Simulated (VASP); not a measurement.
Write the native input for VASP 6.6.1 that does the following.

```yaml
Task: single point
Functional: PBE
Potentials_or_basis: VASP PAW PBE potentials, release 64 (Mg, Tl_d)
Cutoff: 520 eV
k_mesh: 12 × 12 × 10
Occupations: gaussian, width 0.1 eV
Spin: no spin polarisation
Dipole_correction: no
Further_INCAR_settings: ALGO = Normal; EDIFF = 1e-07; NBANDS = 21
```

The structure of MgTl2 lies in POSCAR:

```
MgTl2
1.0
    3.8007057736      0.0000000000      0.0000000000
   -1.9003528869      3.2915077523      0.0000000000
    0.0000000000      0.0000000000      3.9481370331
Mg Tl
1 2
Direct
    0.0000000000      0.0000000000      0.0000000000
    0.3333333333      0.6666666667      0.5000000000
    0.6666666667      0.3333333333      0.5000000000
```

The cell isn't the ideal one: B replaced by Tl, lengths x 1.237, strained and moved within the space group.

These files were run (other wordings do the same):

INCAR

```
SYSTEM = MgTl2
PREC = Accurate
ENCUT = 520
EDIFF = 1E-7
ISMEAR = 0
SIGMA = 0.1
LREAL = .False.
LASPH = .True.
NELM = 100
ALGO = Normal
ISIF = 2
LWAVE = .False.
LCHARG = .False.
GGA = PE
NBANDS = 21
```

KPOINTS

```
Automatic mesh
0
Gamma
  12 12 10
  0 0 0
```

Potentials or basis: VASP PAW PBE potentials, release 64 (Mg, Tl_d).

Launch:

```sh
$ cat potpaw_PBE.64/Mg/POTCAR potpaw_PBE.64/Tl_d/POTCAR > POTCAR
$ mpirun -np 1 vasp_std > vasp.out
```

It gave:

```json
{
  "Pressure": "128.1 GPa",
  "Band gap on the k mesh": "none (metal or under the smearing width)"
}
```

Caveat: the cell as given lies far from equilibrium; so large a pressure means that the cell lies far from this level's equilibrium, or that cutoff or potentials fall short.

Wall time 39 s on 1 thread of Intel(R) Xeon(R) 6975P-C (Granite Rapids), with other jobs on the host, peak memory 0.24 GiB.
